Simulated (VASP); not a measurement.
# LaB6: structure and properties in VASP, part 6 of 7

What structure does LaB6 take at this level, and what are its properties? The start is a cell from a database of measured crystal structures.

VASP 6.6.1; PBE with rVV10; plane waves and PAW (La, B).

Still holding for the runs below: This run has no spin polarisation. Its electron count is odd, so without a moment it is a metal by construction.

So far. Step 12 (Volume scan with PBE + rVV10 (run 7)): The run ends at a pressure of -9.27 GPa, with forces up to 0.19 eV/Å. Step 13 (Fit for PBE + rVV10): The fitted volume lies +0.10 % from the relaxed one. The atoms bear forces along the scan, since they were held; freeing them would lower the modulus.

### Step 14. Electric field gradients (PBE + rVV10)

This step: PBE with rVV10; plane waves and PAW (La, B) (VASP 6.6.1).

Field gradients probe how far the charge around each nucleus departs from cubic symmetry; LASPH keeps the non-spherical terms inside the spheres.

The input, INCAR:

```
SYSTEM = LaB6
PREC = Accurate
ENCUT = 420
EDIFF = 1E-07
NELM = 100
ISMEAR = -1
SIGMA = 0.05
LREAL = .FALSE.
ALGO = Normal
GGA = PE
LUSE_VDW = .TRUE.
IVDW_NL = 2
BPARAM = 10
CPARAM = 0.0093
LASPH = .TRUE.
NBANDS = 21
LORBIT = 11
LWAVE = .FALSE.
LCHARG = .FALSE.
KPAR = 2
LEFG = .TRUE.
```

The input, POSCAR:

```
LaB6
1.0
    4.1473252675      0.0000000000      0.0000000000
    0.0000000000      4.1473252675      0.0000000000
    0.0000000000      0.0000000000      4.1473252675
La B
1 6
Direct
    0.0000000000      0.0000000000      0.0000000000
    0.5000000000      0.5000000000      0.8004891028
    0.5000000000      0.5000000000      0.1995108972
    0.5000000000      0.8004891028      0.5000000000
    0.8004891028      0.5000000000      0.5000000000
    0.5000000000      0.1995108972      0.5000000000
    0.1995108972      0.5000000000      0.5000000000
```

The input, KPOINTS:

```
Automatic mesh
0
Gamma
6 6 6
0 0 0
```

Potentials, in the order of the species: La and B (PBE family, release 64).

Started as:

```sh
mpirun -np 2 vasp_std
```

The log of the run:

```text
[... set-up lines as in an earlier step ...]
 entering main loop
       N       E                     dE             d eps       ncg     rms          rms(c)
Total rVV10 correction in eV:      0.2980908    30.3005447
Total rVV10 correction in eV:      0.2980908    30.3005447
[... 5 cycles as in an earlier step ...]
Total rVV10 correction in eV:      0.3381479    30.3005448
Total rVV10 correction in eV:      0.3381479    30.3005448
[... 1 cycle as in an earlier step ...]
Total rVV10 correction in eV:      0.3696893    30.3005447
Total rVV10 correction in eV:      0.3696893    30.3005447
[... 1 cycle as in an earlier step ...]
Total rVV10 correction in eV:      0.3721218    30.3005447
Total rVV10 correction in eV:      0.3721218    30.3005447
[... 1 cycle as in an earlier step ...]
Total rVV10 correction in eV:      0.3776436    30.3005447
Total rVV10 correction in eV:      0.3776436    30.3005447
[... 1 cycle as in an earlier step ...]
Total rVV10 correction in eV:      0.3796422    30.3005447
Total rVV10 correction in eV:      0.3796422    30.3005447
[... 1 cycle as in an earlier step ...]
Total rVV10 correction in eV:      0.3803985    30.3005447
Total rVV10 correction in eV:      0.3803985    30.3005447
[... 1 cycle as in an earlier step ...]
Total rVV10 correction in eV:      0.3804061    30.3005447
Total rVV10 correction in eV:      0.3804061    30.3005447
[... 1 cycle as in an earlier step ...]
Total rVV10 correction in eV:      0.3803722    30.3005447
Total rVV10 correction in eV:      0.3803722    30.3005447
[... 1 cycle as in an earlier step ...]
Total rVV10 correction in eV:      0.3803770    30.3005447
Total rVV10 correction in eV:      0.3803770    30.3005447
[... 1 cycle as in an earlier step ...]
Total rVV10 correction in eV:      0.3804078    30.3005447
Total rVV10 correction in eV:      0.3804078    30.3005447
DAV:  15    -0.486593201350E+02   -0.11031E-05   -0.55176E-06  1505   0.190E-02    0.289E-03
Total rVV10 correction in eV:      0.3804076    30.3005447
Total rVV10 correction in eV:      0.3804076    30.3005447
DAV:  16    -0.486593197077E+02    0.42731E-06   -0.53076E-07  1297   0.734E-03    0.733E-04
Total rVV10 correction in eV:      0.3804066    30.3005447
Total rVV10 correction in eV:      0.3804066    30.3005447
DAV:  17    -0.486593196148E+02    0.92834E-07   -0.54383E-07  1276   0.684E-03
Total rVV10 correction in eV:      0.3804044    30.3005447
Total rVV10 correction in eV:      0.3804044    30.3005447
Total rVV10 correction in eV:      0.3804063    30.3005447
Total rVV10 correction in eV:      0.3804063    30.3005447
ion   1
     0.0000000     0.0000000    -0.0000000     0.0000000    -0.0000000     0.0000000
     0.0000602     0.0000000    -0.0000000     0.0000000    -0.0000000     0.0000000
     0.0000829     0.0000000    -0.0000000     0.0000000    -0.0000000     0.0000000
     0.0001141     0.0000000    -0.0000000     0.0000000    -0.0000000     0.0000000
     0.0001572     0.0000000    -0.0000000     0.0000000    -0.0000000     0.0000000

     0.0000000     0.0000000     0.0000000     0.0000000    -0.0000000    -0.0000000
     0.0000602     0.0000000     0.0000000     0.0000000    -0.0000000    -0.0000000
     0.0000829     0.0000000     0.0000000     0.0000000    -0.0000000    -0.0000000
     0.0001141     0.0000000     0.0000000     0.0000000    -0.0000000    -0.0000000
     0.0001572     0.0000000     0.0000000     0.0000000    -0.0000000    -0.0000000

ion   2
     0.0000000    -0.0000000    -0.0000000    10.6322428     0.0000000    -0.0000000
     0.0000257    -0.0000000    -0.0000000    10.6322428     0.0000000    -0.0000000
     0.0000354    -0.0000000    -0.0000000    10.6322428     0.0000000    -0.0000000
     0.0000487    -0.0000000    -0.0000000    10.6322427     0.0000000    -0.0000000
     0.0000671    -0.0000000    -0.0000000    10.6322427     0.0000000    -0.0000000

     0.0000000    -0.0000000    -0.0000000    14.6894142     0.0000000    -0.0000000
     0.0000257    -0.0000000    -0.0000000    14.6894136     0.0000000    -0.0000000
     0.0000354    -0.0000000    -0.0000000    14.6894132     0.0000000    -0.0000000
     0.0000487    -0.0000000    -0.0000000    14.6894126     0.0000000    -0.0000000
     0.0000671    -0.0000000    -0.0000000    14.6894114     0.0000000    -0.0000000

ion   3
     0.0000000    -0.0000000    -0.0000000    10.6322428    -0.0000000    -0.0000000
     0.0000257    -0.0000000    -0.0000000    10.6322428    -0.0000000    -0.0000000
     0.0000354    -0.0000000    -0.0000000    10.6322428    -0.0000000    -0.0000000
     0.0000487    -0.0000000    -0.0000000    10.6322427    -0.0000000    -0.0000000
     0.0000671    -0.0000000    -0.0000000    10.6322427    -0.0000000    -0.0000000

     0.0000000    -0.0000000    -0.0000000    14.6894142    -0.0000000    -0.0000000
     0.0000257    -0.0000000    -0.0000000    14.6894136    -0.0000000    -0.0000000
     0.0000354    -0.0000000    -0.0000000    14.6894132    -0.0000000    -0.0000000
     0.0000487    -0.0000000    -0.0000000    14.6894126    -0.0000000    -0.0000000
     0.0000671    -0.0000000    -0.0000000    14.6894114    -0.0000000    -0.0000000

ion   4
     0.0000000    -0.0000000     0.0000000    -5.3161214     0.0000000    -9.2077924
     0.0000257    -0.0000000     0.0000000    -5.3161214     0.0000000    -9.2077924
     0.0000354    -0.0000000     0.0000000    -5.3161214     0.0000000    -9.2077923
     0.0000487    -0.0000000     0.0000000    -5.3161214     0.0000000    -9.2077923
     0.0000671    -0.0000000     0.0000000    -5.3161213     0.0000000    -9.2077922

     0.0000000    -0.0000000     0.0000000    -7.3447071     0.0000000   -12.7214058
     0.0000257    -0.0000000     0.0000000    -7.3447068     0.0000000   -12.7214054
     0.0000354    -0.0000000     0.0000000    -7.3447066     0.0000000   -12.7214050
     0.0000487    -0.0000000     0.0000000    -7.3447063     0.0000000   -12.7214044
     0.0000671    -0.0000000     0.0000000    -7.3447057     0.0000000   -12.7214034

ion   5
     0.0000000    -0.0000000    -0.0000000    -5.3161214     0.0000000     9.2077924
     0.0000257    -0.0000000    -0.0000000    -5.3161214     0.0000000     9.2077924
     0.0000354    -0.0000000    -0.0000000    -5.3161214     0.0000000     9.2077923
     0.0000487    -0.0000000    -0.0000000    -5.3161214     0.0000000     9.2077923
     0.0000671    -0.0000000    -0.0000000    -5.3161213     0.0000000     9.2077922

     0.0000000    -0.0000000    -0.0000000    -7.3447071     0.0000000    12.7214058
     0.0000257    -0.0000000    -0.0000000    -7.3447068     0.0000000    12.7214054
     0.0000354    -0.0000000    -0.0000000    -7.3447066     0.0000000    12.7214050
     0.0000487    -0.0000000    -0.0000000    -7.3447063     0.0000000    12.7214044
     0.0000671    -0.0000000    -0.0000000    -7.3447057     0.0000000    12.7214034

ion   6
     0.0000000    -0.0000000    -0.0000000    -5.3161214     0.0000000    -9.2077924
     0.0000257    -0.0000000    -0.0000000    -5.3161214     0.0000000    -9.2077924
     0.0000354    -0.0000000    -0.0000000    -5.3161214     0.0000000    -9.2077923
     0.0000487    -0.0000000    -0.0000000    -5.3161214     0.0000000    -9.2077923
     0.0000671    -0.0000000    -0.0000000    -5.3161213     0.0000000    -9.2077922

     0.0000000    -0.0000000    -0.0000000    -7.3447071     0.0000000   -12.7214058
     0.0000257    -0.0000000    -0.0000000    -7.3447068     0.0000000   -12.7214054
     0.0000354    -0.0000000    -0.0000000    -7.3447066     0.0000000   -12.7214050
     0.0000487    -0.0000000    -0.0000000    -7.3447063     0.0000000   -12.7214044
     0.0000671    -0.0000000    -0.0000000    -7.3447057     0.0000000   -12.7214034

ion   7
     0.0000000    -0.0000000    -0.0000000    -5.3161214     0.0000000     9.2077924
     0.0000257    -0.0000000    -0.0000000    -5.3161214     0.0000000     9.2077924
     0.0000354    -0.0000000    -0.0000000    -5.3161214     0.0000000     9.2077923
     0.0000487    -0.0000000    -0.0000000    -5.3161214     0.0000000     9.2077923
     0.0000671    -0.0000000    -0.0000000    -5.3161213     0.0000000     9.2077922

     0.0000000    -0.0000000    -0.0000000    -7.3447071     0.0000000    12.7214058
     0.0000257    -0.0000000    -0.0000000    -7.3447068     0.0000000    12.7214054
     0.0000354    -0.0000000    -0.0000000    -7.3447066     0.0000000    12.7214050
     0.0000487    -0.0000000    -0.0000000    -7.3447063     0.0000000    12.7214044
     0.0000671    -0.0000000    -0.0000000    -7.3447057     0.0000000    12.7214034

   1 F= -.48659320E+02 E0= -.48654696E+02  d E =-.924683E-02
```

Wall time 53 s (2 MPI ranks of AMD EPYC 7R43, shared host); peak memory 0.47 GiB.

From OUTCAR (step 14):

```text
   NELECT =      29.0000    total number of electrons

 E-fermi :   8.6226

 k-point     1 :       0.0000    0.0000    0.0000
  band No.  band energies     occupation
    ...
     10       1.6307      2.00000
     11       1.6307      2.00000
     12       6.7562      2.00000
     13       6.7562      2.00000
     14       6.7562      2.00000
     15       8.8219      0.03649
     16       8.8219      0.03649
     17       8.8219      0.03649
     18      10.1100      0.00000
     19      10.1100      0.00000
    ...

  Total        0.0669795      0.0669795      0.0669795      0.0000000      0.0000000     -0.0000000
  in kB        1.5043468      1.5043468      1.5043468      0.0000000      0.0000000     -0.0000000
  external PRESSURE =       1.5043468 kB  Pullay stress =       0.0000000 kB

 POSITION                                       TOTAL-FORCE (eV/Angst)
 -----------------------------------------------------------------------------------
      0.00000      0.00000      0.00000         0.000000      0.000000     -0.000000
      2.07366      2.07366      3.31989         0.000000      0.000000      0.005494
      2.07366      2.07366      0.82744         0.000000     -0.000000     -0.005494
      2.07366      3.31989      2.07366         0.000000      0.005494      0.000000
      3.31989      2.07366      2.07366         0.005494      0.000000      0.000000
      2.07366      0.82744      2.07366        -0.000000     -0.005494      0.000000
      0.82744      2.07366      2.07366        -0.005494     -0.000000     -0.000000
 -----------------------------------------------------------------------------------
    total drift:                                0.000000      0.000000      0.000000

  FREE ENERGIE OF THE ION-ELECTRON SYSTEM (eV)
  ---------------------------------------------------
  free  energy   TOTEN  =       -48.6593196148 eV

  energy  without entropy=      -48.6500727849  energy(sigma->0) =      -48.65469620

 Electric field gradients after diagonalization (V/A^2)
 (convention: |V_zz| > |V_xx| > |V_yy|)
----------------------------------------------------------------------
 ion       V_xx      V_yy      V_zz     asymmetry (V_yy - V_xx)/ V_zz
----------------------------------------------------------------------
   1       0.000    -0.000    -0.000       0.382
   2       6.536     6.536   -13.071       0.000
   3       6.536     6.536   -13.071       0.000
   4       6.536     6.536   -13.071       0.000
   5       6.536     6.536   -13.071       0.000
   6       6.536     6.536   -13.071       0.000
   7       6.536     6.536   -13.071       0.000
----------------------------------------------------------------------

[... 9 parts as in an earlier step ...]

[... 8 further parts left out ...]
```

This step gave:

| Property | Result |
| --- | --- |
| SCF cycles | 17 |
| free energy (TOTEN) | -48.66 eV |
| energy at zero smearing | -48.65 eV |
| Fermi energy | 8.623 eV |
| pressure | 0.1504 GPa |

Electric field gradients, by row:

```csv
atom,Vxx (V/Å²),Vyy (V/Å²),Vzz (V/Å²),asymmetry
La1,0,0,0,-
B2,6.536,6.536,-13.07,0
B3,6.536,6.536,-13.07,0
B4,6.536,6.536,-13.07,0
B5,6.536,6.536,-13.07,0
B6,6.536,6.536,-13.07,0
B7,6.536,6.536,-13.07,0
```

The largest gradient, -13.07 V/Å², sits on B2 and like sites; times the quadrupole moment of a nucleus that has one, it gives the coupling that NMR and NQR see.

### Step 15. Volume scan with PBE + rVV10 (run 8)

An equation of state needs energies on both sides of the minimum, all on one mesh and cutoff.

Edit INCAR of step 14 so:

```diff
@@ -3,3 +3,3 @@
 ENCUT = 420
-EDIFF = 1E-07
+EDIFF = 1E-06
 NELM = 100
@@ -20,2 +20,2 @@
 KPAR = 2
-LEFG = .TRUE.
+ISIF = 2
```

Edit POSCAR of step 14 so:

```diff
@@ -2,5 +2,5 @@
 1.0
-    4.1473252675      0.0000000000      0.0000000000
-    0.0000000000      4.1473252675      0.0000000000
-    0.0000000000      0.0000000000      4.1473252675
+    4.0626622204      0.0000000000      0.0000000000
+    0.0000000000      4.0626622204      0.0000000000
+    0.0000000000      0.0000000000      4.0626622204
 La B
```

KPOINTS is that of step 14.

Started as:

```sh
mpirun -np 2 vasp_std
```

The log of the run:

```text
[... set-up lines as in an earlier step ...]
 entering main loop
       N       E                     dE             d eps       ncg     rms          rms(c)
Total rVV10 correction in eV:      0.2764682    30.3005447
Total rVV10 correction in eV:      0.2764682    30.3005447
[... 5 cycles as in an earlier step ...]
Total rVV10 correction in eV:      0.3167369    30.3005449
Total rVV10 correction in eV:      0.3167369    30.3005449
[... 1 cycle as in an earlier step ...]
Total rVV10 correction in eV:      0.3485710    30.3005449
Total rVV10 correction in eV:      0.3485710    30.3005449
[... 1 cycle as in an earlier step ...]
Total rVV10 correction in eV:      0.3502829    30.3005449
Total rVV10 correction in eV:      0.3502829    30.3005449
[... 1 cycle as in an earlier step ...]
Total rVV10 correction in eV:      0.3571108    30.3005449
Total rVV10 correction in eV:      0.3571108    30.3005449
[... 1 cycle as in an earlier step ...]
Total rVV10 correction in eV:      0.3587357    30.3005449
Total rVV10 correction in eV:      0.3587357    30.3005449
[... 1 cycle as in an earlier step ...]
Total rVV10 correction in eV:      0.3594778    30.3005449
Total rVV10 correction in eV:      0.3594778    30.3005449
[... 1 cycle as in an earlier step ...]
Total rVV10 correction in eV:      0.3595047    30.3005449
Total rVV10 correction in eV:      0.3595047    30.3005449
[... 1 cycle as in an earlier step ...]
Total rVV10 correction in eV:      0.3594121    30.3005449
Total rVV10 correction in eV:      0.3594121    30.3005449
[... 1 cycle as in an earlier step ...]
Total rVV10 correction in eV:      0.3594678    30.3005449
Total rVV10 correction in eV:      0.3594678    30.3005449
[... 1 cycle as in an earlier step ...]
Total rVV10 correction in eV:      0.3594729    30.3005449
Total rVV10 correction in eV:      0.3594729    30.3005449
[... 1 cycle as in an earlier step ...]
Total rVV10 correction in eV:      0.3594733    30.3005449
Total rVV10 correction in eV:      0.3594733    30.3005449
Total rVV10 correction in eV:      0.3594727    30.3005449
Total rVV10 correction in eV:      0.3594727    30.3005449
   1 F= -.48495828E+02 E0= -.48491607E+02  d E =-.844179E-02
```

Elapsed: 45 s, on 2 MPI ranks; peak memory 0.47 GiB; 88 s of CPU time.

OUTCAR, selected parts (step 15):

```text
[... 6 parts as in an earlier step ...]

[... 1 further part left out ...]
[key lines of the parts left out:]
E-fermi :   9.2127
```

The pressure here is 12.58 GPa.

The run ends at a pressure of 12.58 GPa, with forces up to 0.24 eV/Å.

### Step 16. Volume scan with PBE + rVV10 (run 9)

INCAR is that of step 15.

Edit POSCAR of step 15 so:

```diff
@@ -2,5 +2,5 @@
 1.0
-    4.0626622204      0.0000000000      0.0000000000
-    0.0000000000      4.0626622204      0.0000000000
-    0.0000000000      0.0000000000      4.0626622204
+    4.0912734604      0.0000000000      0.0000000000
+    0.0000000000      4.0912734604      0.0000000000
+    0.0000000000      0.0000000000      4.0912734604
 La B
```

KPOINTS is that of step 15.

Started as:

```sh
mpirun -np 2 vasp_std
```

The log of the run:

```text
[... set-up lines as in an earlier step ...]
 entering main loop
       N       E                     dE             d eps       ncg     rms          rms(c)
Total rVV10 correction in eV:      0.2837595    30.3005447
Total rVV10 correction in eV:      0.2837595    30.3005447
[... 5 cycles as in an earlier step ...]
Total rVV10 correction in eV:      0.3239543    30.3005448
Total rVV10 correction in eV:      0.3239543    30.3005448
[... 1 cycle as in an earlier step ...]
Total rVV10 correction in eV:      0.3557502    30.3005449
Total rVV10 correction in eV:      0.3557502    30.3005449
[... 1 cycle as in an earlier step ...]
Total rVV10 correction in eV:      0.3574564    30.3005449
Total rVV10 correction in eV:      0.3574564    30.3005449
[... 1 cycle as in an earlier step ...]
Total rVV10 correction in eV:      0.3640451    30.3005449
Total rVV10 correction in eV:      0.3640451    30.3005449
[... 1 cycle as in an earlier step ...]
Total rVV10 correction in eV:      0.3657258    30.3005449
Total rVV10 correction in eV:      0.3657258    30.3005449
[... 1 cycle as in an earlier step ...]
Total rVV10 correction in eV:      0.3665388    30.3005449
Total rVV10 correction in eV:      0.3665388    30.3005449
[... 1 cycle as in an earlier step ...]
Total rVV10 correction in eV:      0.3665760    30.3005449
Total rVV10 correction in eV:      0.3665760    30.3005449
[... 1 cycle as in an earlier step ...]
Total rVV10 correction in eV:      0.3665040    30.3005449
Total rVV10 correction in eV:      0.3665040    30.3005449
[... 1 cycle as in an earlier step ...]
Total rVV10 correction in eV:      0.3665357    30.3005449
Total rVV10 correction in eV:      0.3665357    30.3005449
[... 1 cycle as in an earlier step ...]
Total rVV10 correction in eV:      0.3665576    30.3005449
Total rVV10 correction in eV:      0.3665576    30.3005449
[... 1 cycle as in an earlier step ...]
Total rVV10 correction in eV:      0.3665505    30.3005449
Total rVV10 correction in eV:      0.3665505    30.3005449
Total rVV10 correction in eV:      0.3665579    30.3005449
Total rVV10 correction in eV:      0.3665579    30.3005449
   1 F= -.48587763E+02 E0= -.48583405E+02  d E =-.871721E-02
```

Elapsed: 46 s, on 2 MPI ranks; peak memory 0.46 GiB.

OUTCAR, selected parts (step 16):

```text
[... 6 parts as in an earlier step ...]

[... 1 further part left out ...]
[key lines of the parts left out:]
E-fermi :   9.0095
```

The pressure falls from 12.58 to 8.03 GPa.

The run ends at a pressure of 8.03 GPa, with forces up to 0.16 eV/Å.

[end of part 6 of 7]

[Lines on the potential files, build, host, timing and source positions are cut from VASP's logs without a mark.]

[Logs are printed without paths, hosts, clocks, repeated set-up lines and the standing remarks that a program may print on its own settings, such as how far it seeks lower states.]

[Hosts, paths, dates, database ids (printed as entryN), source tags and the programs' standing remarks are cut or masked in the printed files.]

[A measured line is paired with the nearest computed mode of its activity, which favours agreement.]

[In band tables of VASP the shares of atoms and orbitals are scaled to a sum of 1 inside the atoms' spheres.]
